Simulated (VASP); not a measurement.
# Li3In (Fm-3m) in VASP: single point with r2SCAN+D3(BJ)

Aim: the single point of Li3In with r2SCAN+D3(BJ).

Program: VASP 6.6.1. These are calculated values, not measurements. Logs are shortened: lines on timing, memory, paths and dates and some standing lists are left out, and cuts for length are marked.

### Step 1. Starting point

Symmetry: Fm-3m, No. 225, cubic system. The conventional cell has a = 6.587 Å, b = 6.587 Å, c = 6.587 Å, α = 90.00°, β = 90.00°, γ = 90.00°. Li (site symmetry -43m) has 4 Li at 2.85 Å and 4 In at 2.85 Å as nearest neighbours. Li (site symmetry m-3m) has 8 Li at 2.85 Å as nearest neighbours. In (site symmetry m-3m) has 8 Li at 2.85 Å as nearest neighbours.

The cell comes from a database or a generator and needn't be the stable form of this composition.

### Step 2. Single point, r2SCAN+D3(BJ)

POSCAR

```
Li3In
1.0
    0.0000000000      3.2934690000      3.2934690000
    3.2934690000      0.0000000000      3.2934690000
    3.2934690000      3.2934690000      0.0000000000
Li In
3 1
Direct
    0.2500000000      0.2500000000      0.2500000000
    0.7500000000      0.7500000000      0.7500000000
    0.5000000000      0.5000000000      0.5000000000
    0.0000000000      0.0000000000      0.0000000000
```

INCAR.step1

```
SYSTEM = Li3In
PREC     = Accurate       ! precision mode
ENCUT    = 520            ! plane-wave cutoff, eV
ISMEAR   = 1              ! smearing method
SIGMA    = 0.1            ! smearing width, eV
LREAL    = .False.        ! projectors in reciprocal space
LASPH    = .True.         ! aspherical terms in the spheres
NELM     = 100            ! most SCF steps
NBANDS   = 19             ! bands
GGA      = PE             ! functional
ALGO     = Normal         ! electronic algorithm
EDIFF    = 1E-4           ! SCF threshold, eV
LWAVE    = .True.         ! write WAVECAR
LCHARG   = .False.        ! write CHGCAR
```

INCAR.step2

```
SYSTEM = Li3In
PREC     = Accurate       ! precision mode
ENCUT    = 520            ! plane-wave cutoff, eV
EDIFF    = 1E-7           ! SCF threshold, eV
ISMEAR   = 1              ! smearing method
SIGMA    = 0.1            ! smearing width, eV
LREAL    = .False.        ! projectors in reciprocal space
LASPH    = .True.         ! aspherical terms in the spheres
NELM     = 100            ! most SCF steps
ALGO     = Normal         ! electronic algorithm
ISIF     = 2              ! what is computed and relaxed
LWAVE    = .False.        ! write WAVECAR
LCHARG   = .False.        ! write CHGCAR
METAGGA  = R2SCAN         ! meta-GGA
LMIXTAU  = .True.       
IVDW     = 12             ! dispersion correction
VDW_S6   = 1.0          
VDW_S8   = 0.78981345   
VDW_A1   = 0.49484001   
VDW_A2   = 5.73083694   
NBANDS   = 19             ! bands
ISTART   = 1
```

KPOINTS

```
regular mesh
0
Gamma
  4 4 4
  0 0 0
```

Potentials or basis: VASP PAW PBE potentials, release 64 (Li_sv, In_d).

On the command line:

```
cat potpaw_PBE.64/Li_sv/POTCAR potpaw_PBE.64/In_d/POTCAR > POTCAR
cp INCAR.step1 INCAR
mpirun -np 1 vasp_std > vasp.out
cp INCAR.step2 INCAR
mpirun -np 1 vasp_std > vasp.out
```

OUTCAR:

```text
SYSTEM = Li3In
   PREC = Accurate
   ENCUT = 520
   EDIFF = 1E-7
   ISMEAR = 1
   LREAL = .False.
   LASPH = .True.
   NELM = 100
   ISIF = 2
   METAGGA = R2SCAN
   IVDW = 12
   ISTART = 1
 IVDW          = 12

 ion  position               nearest neighbor table
   1  0.250  0.250  0.250-   4 2.85   4 2.85   4 2.85   4 2.85
   2  0.750  0.750  0.750-   4 2.85   4 2.85   4 2.85   4 2.85
   3  0.500  0.500  0.500-   4 3.29   4 3.29   4 3.29   4 3.29   4 3.29   4 3.29
   4  0.000  0.000  0.000-   2 2.85   2 2.85   2 2.85   1 2.85   2 2.85   1 2.85   1 2.85   1 2.85
                             3 3.29   3 3.29   3 3.29   3 3.29   3 3.29   3 3.29

  LATTYP: Found a face centered cubic cell.
 ALAT       =     6.5869380000

  Lattice vectors:

 A1 = (   0.0000000000,   3.2934690000,   3.2934690000)
 A2 = (   3.2934690000,   0.0000000000,   3.2934690000)
 A3 = (   3.2934690000,   3.2934690000,   0.0000000000)

Analysis of symmetry for initial positions (statically):
=====================================================================
 Subroutine PRICEL returns:
 Original cell was already a primitive cell.

 Routine SETGRP: Setting up the symmetry group for a
 face centered cubic supercell.

 Subroutine GETGRP returns: Found 48 space group operations
 (whereof 48 operations were pure point group operations)
 out of a pool of 48 trial point group operations.

The static configuration has the point symmetry O_h .

Analysis of symmetry for dynamics (positions and initial velocities):
=====================================================================
 Subroutine PRICEL returns:
 Original cell was already a primitive cell.

 Routine SETGRP: Setting up the symmetry group for a
 face centered cubic supercell.

 Subroutine GETGRP returns: Found 48 space group operations
 (whereof 48 operations were pure point group operations)
 out of a pool of 48 trial point group operations.

The dynamic configuration has the point symmetry O_h .

 Subroutine INISYM returns: Found 48 space group operations
 (whereof 48 operations are pure point group operations),
 and found     1 'primitive' translations

----------------------------------------------------------------------------------------

                                     Primitive cell

  volume of cell :      71.4481

  direct lattice vectors                    reciprocal lattice vectors
     0.000000000  3.293469000  3.293469000    -0.151815608  0.151815608  0.151815608
     3.293469000  0.000000000  3.293469000     0.151815608 -0.151815608  0.151815608
     3.293469000  3.293469000  0.000000000     0.151815608  0.151815608 -0.151815608

  length of vectors
     4.657668527  4.657668527  4.657668527     0.262952347  0.262952347  0.262952347

  position of ions in fractional coordinates (direct lattice)
     0.250000000  0.250000000  0.250000000
     0.750000000  0.750000000  0.750000000
     0.500000000  0.500000000  0.500000000
     0.000000000  0.000000000  0.000000000

  ion indices of the primitive-cell ions
   primitive index   ion index
                 1           1
                 2           2
                 3           3
                 4           4

----------------------------------------------------------------------------------------

 KPOINTS: regular mesh

Automatic generation of k-mesh.
 Grid dimensions read from file:
 generate k-points for:    4    4    4

 Generating k-lattice:

  Cartesian coordinates                     Fractional coordinates (reciprocal lattice)
    -0.037953902  0.037953902  0.037953902     0.250000000  0.000000000  0.000000000
     0.037953902 -0.037953902  0.037953902     0.000000000  0.250000000  0.000000000
     0.037953902  0.037953902 -0.037953902     0.000000000  0.000000000  0.250000000

  Length of vectors
     0.065738087  0.065738087  0.065738087

  Shift w.r.t. Gamma in fractional coordinates (k-lattice)
     0.000000000  0.000000000  0.000000000

 Subroutine IBZKPT returns following result:
 ===========================================

 Found      8 irreducible k-points:

 Following reciprocal coordinates:
            Coordinates               Weight
  0.000000  0.000000  0.000000      1.000000
  0.250000  0.000000  0.000000      8.000000
  0.500000  0.000000  0.000000      4.000000
  0.250000  0.250000  0.000000      6.000000
  0.500000  0.250000  0.000000     24.000000
 -0.250000  0.250000  0.000000     12.000000
  0.500000  0.500000  0.000000      3.000000
 -0.250000  0.500000  0.250000      6.000000
   k-points           NKPTS =      8   k-points in BZ     NKDIM =      8   number of bands    NBANDS=     19
   number of dos      NEDOS =    301   number of ions     NIONS =      4
   total plane-waves  NPLWV =  46656
   dimension x,y,z NGX =    36 NGY =   36 NGZ =   36
   dimension x,y,z NGXF=    72 NGYF=   72 NGZF=   72
   ions per type =               3   1
   NGX,Y,Z   is equivalent  to a cutoff of  12.85, 12.85, 12.85 a.u.
   NGXF,Y,Z  is equivalent  to a cutoff of  25.70, 25.70, 25.70 a.u.
 SYSTEM =  Li3In
   PREC   = accura    normal or accurate (medium, high low for compatibility)
   ISTART =      1    job   : 0-new  1-cont  2-samecut
   ICHARG =      0    charge: 1-file 2-atom 10-const
   ISPIN  =      1    spin polarized calculation?
   LNONCOLLINEAR =      F non collinear calculations
   LSORBIT =      F    spin-orbit coupling
   LASPH  =      T    aspherical Exc in radial PAW
   ENCUT  =  520.0 eV  38.22 Ry    6.18 a.u.   8.66  8.66  8.66*2*pi/ulx,y,z
   NELM   =    100;   NELMIN=  2; NELMDL=  0     # of ELM steps
   EDIFF  = 0.1E-06   stopping-criterion for ELM
   LREAL  =      F    real-space projection
   EDIFFG = 0.1E-05   stopping-criterion for IOM
   NSW    =      0    number of steps for IOM
   IBRION =     -1    ionic relax: 0-MD 1-quasi-New 2-CG
   NFREE  =      0    steps in history (QN), initial steepest desc. (CG)
   ISIF   =      2    stress and relaxation
   ISYM   =      2    0-nonsym 1-usesym 2-fastsym
   POTIM  = 0.5000    time-step for ionic-motion
   TEBEG  =    0.0;   TEEND  =   0.0 temperature during run
   PSTRESS=    0.0 pullay stress
   NELECT =      22.0000    total number of electrons
   NUPDOWN=      -1.0000    fix difference up-down
   EMIN   =  10.00;   EMAX   =-10.00  energy-range for DOS
   EFERMI =   0.00;   METHOD = LEGACY
   ISMEAR =     1;   SIGMA  =   0.10  broadening in eV -4-tet -1-fermi 0-gaus
   EFERMI_NEDOS =   21; number of points for ismear=-14 and -15
   IALGO  =     38    algorithm
   IMIX   =      4    mixing-type and parameters
     AMIX     =   0.40;   BMIX     =  1.00
     AMIX_MAG =   1.60;   BMIX_MAG =  1.00
  volume/ion in A,a.u.               =      17.86       120.54
  Fermi-wavevector in a.u.,A,eV,Ry     =   1.105483  2.089060 16.627586  1.222093
  Thomas-Fermi vector in A             =   2.241971
   LORBIT       =      0    0 simple, 1 ext, 2 COOP (PROOUT), +10 PAW based schemes
   METAGGA = R2SCAN    functional components
   LHFCALC =     F    Hartree Fock is set to
   AEXX    =    0.0000 exact exchange contribution
   IVDW    =    12    specifies the selected vdW correction
   LEPSILON=     F    determine dielectric tensor
   LRPA    =     F    only Hartree local field effects (RPA)
 non-spin polarized calculation
 Methfessel and Paxton  Order N= 1 SIGMA  =   0.10
  energy-cutoff  :      520.00
  volume of cell :       71.45
 maximum number of plane-waves:      1928
 NGX is ok and might be reduce to    36
   NGX = 17   NGY = 17   NGZ = 17

 number of electron      22.0000012 magnetization

 Free energy of the ion-electron system (eV)
  ---------------------------------------------------
  ext. energy  EPLUGINS =         0.00000000
  ---------------------------------------------------
  free energy    TOTEN  =       -30.91134244 eV

  energy without entropy =      -30.90295005  energy(sigma->0) =      -30.90854498

 E-fermi :   3.2969     XC(G=0):  -9.3060

 val. band max:        3.2712285095   @ k =   0.5000   0.2500   0.0000
 cond. band min:       3.5334027253   @ k =   0.2500   0.2500   0.0000
 fundamental gap:      0.2621742158
 Fermi energy:         3.2968849837

 k-point     1 :       0.0000    0.0000    0.0000
  band No.  band energies     occupation
      1     -44.5737      2.00000
      2     -44.0488      2.00000
      3     -44.0404      2.00000
      4     -11.2103      2.00000
      5     -11.2103      2.00000
      6     -11.2103      2.00000
[... 11 lines left out ...]
     18       9.4422      0.00000
     19       9.4427      0.00000

 k-point     2 :       0.2500    0.0000    0.0000
  band No.  band energies     occupation
      1     -44.5734      2.00000
      2     -44.0477      2.00000
      3     -44.0417      2.00000
      4     -11.2038      2.00000
      5     -11.2033      2.00000
      6     -11.2033      2.00000
[... 11 lines left out ...]
     18      10.0619      0.00000
     19      12.1746      0.00000

 k-point     3 :       0.5000    0.0000    0.0000
  band No.  band energies     occupation
      1     -44.5731      2.00000
      2     -44.0449      2.00000
      3     -44.0447      2.00000
      4     -11.1996      2.00000
      5     -11.1996      2.00000
      6     -11.1973      2.00000
[... 11 lines left out ...]
     18      12.9408      0.00000
     19      13.5624      0.00000

 k-point     4 :       0.2500    0.2500    0.0000
  band No.  band energies     occupation
      1     -44.5733      2.00000
      2     -44.0476      2.00000
      3     -44.0419      2.00000
      4     -11.2106      2.00000
      5     -11.1945      2.00000
      6     -11.1945      2.00000
[... 11 lines left out ...]
     18      11.5299      0.00000
     19      11.7142      0.00000

 k-point     5 :       0.5000    0.2500    0.0000
  band No.  band energies     occupation
      1     -44.5730      2.00000
      2     -44.0458      2.00000
      3     -44.0438      2.00000
      4     -11.2040      2.00000
      5     -11.1884      2.00000
      6     -11.1878      2.00000
[... 11 lines left out ...]
     18      12.9376      0.00000
     19      14.2704      0.00000

 k-point     6 :      -0.2500    0.2500    0.0000
  band No.  band energies     occupation
      1     -44.5731      2.00000
      2     -44.0462      2.00000
      3     -44.0433      2.00000
      4     -11.1989      2.00000
      5     -11.1958      2.00000
      6     -11.1935      2.00000
[... 11 lines left out ...]
     18      11.8534      0.00000
     19      13.2229      0.00000

 k-point     7 :       0.5000    0.5000    0.0000
  band No.  band energies     occupation
      1     -44.5729      2.00000
      2     -44.0464      2.00000
      3     -44.0433      2.00000
      4     -11.2109      2.00000
      5     -11.1841      2.00000
      6     -11.1783      2.00000
[... 11 lines left out ...]
     18      13.5564      0.00000
     19      14.9924      0.00000

 k-point     8 :      -0.2500    0.5000    0.2500
  band No.  band energies     occupation
      1     -44.5729      2.00000
      2     -44.0448      2.00000
      3     -44.0448      2.00000
      4     -11.1948      2.00000
      5     -11.1948      2.00000
      6     -11.1783      2.00000
[... 11 lines left out ...]
     18      13.8040      0.00000
     19      14.2008      0.00000

------------------------ aborting loop because EDIFF is reached ----------------------------------------

 Edisp (eV)   -0.47385

 E8    (eV) :    -0.1673

  FORCE on cell =-STRESS in cart. coord.  units (eV):
  Direction    XX          YY          ZZ          XY          YZ          ZX
  --------------------------------------------------------------------------------------
  -------------------------------------------------------------------------------------
  Total      -0.42618    -0.42618    -0.42618     0.00000     0.00000    -0.00000
  in kB      -9.55689    -9.55689    -9.55689     0.00000     0.00000    -0.00000
  external pressure =       -9.56 kB  Pullay stress =        0.00 kB

 VOLUME and BASIS-vectors are now :
 -----------------------------------------------------------------------------
  energy-cutoff  :      520.00
  volume of cell :       71.45
      direct lattice vectors                 reciprocal lattice vectors
     0.000000000  3.293469000  3.293469000    -0.151815608  0.151815608  0.151815608
     3.293469000  0.000000000  3.293469000     0.151815608 -0.151815608  0.151815608
     3.293469000  3.293469000  0.000000000     0.151815608  0.151815608 -0.151815608

 POSITION                                       TOTAL-FORCE (eV/Angst)
 -----------------------------------------------------------------------------------
      1.64673      1.64673      1.64673         0.000000      0.000000      0.000000
      4.94020      4.94020      4.94020        -0.000000     -0.000000     -0.000000
      3.29347      3.29347      3.29347         0.000000      0.000000      0.000000
      0.00000      0.00000      0.00000         0.000000      0.000000      0.000000
 -----------------------------------------------------------------------------------
    total drift:                               -0.000000      0.000000      0.000000

  FREE ENERGIE OF THE ION-ELECTRON SYSTEM (eV)
  ---------------------------------------------------
  free  energy   TOTEN  =       -31.3851894651 eV

  energy  without entropy=      -31.3767970831  energy(sigma->0) =      -31.38239200
```

Wall time 56 s (1 thread of Intel Xeon Platinum 8488C (Sapphire Rapids), shared host); peak memory 0.22 GiB.

What came out:

| Property | Result |
| --- | --- |
| Free energy | -31.3852 eV |
| Band gap on the k mesh | none (metal or under the smearing width) |
| Dispersion energy per atom | -0.118 eV |

Levels at points of the mesh, in eV from the Fermi level:
| k point | band 8 | band 9 | band 10 | band 11 | band 12 | band 13 |
| --- | --- | --- | --- | --- | --- | --- |
| (0.00, 0.00, 0.00) | -14.46 | -6.86 | 2.47 | 2.47 | 2.47 | 4.02 |
| (0.50, 0.00, 0.00) | -14.46 | -5.52 | -2.83 | 1.49 | 1.49 | 3.15 |
| (0.50, 0.50, 0.00) | -14.45 | -4.94 | -2.23 | -0.75 | -0.75 | 2.12 |

Caveat: the k mesh is coarse (spacing up to 0.41 Å⁻¹), so the values aren't converged; the cutoff is under 1.25 times the usual one of these potentials, so pressure, stress and relaxed cells hold a basis-set (Pulay) error; the PAW data sets were made with another functional, which shifts forces and pressure a little; pairwise dispersion overbinds metals, which lowers pressure and volume.
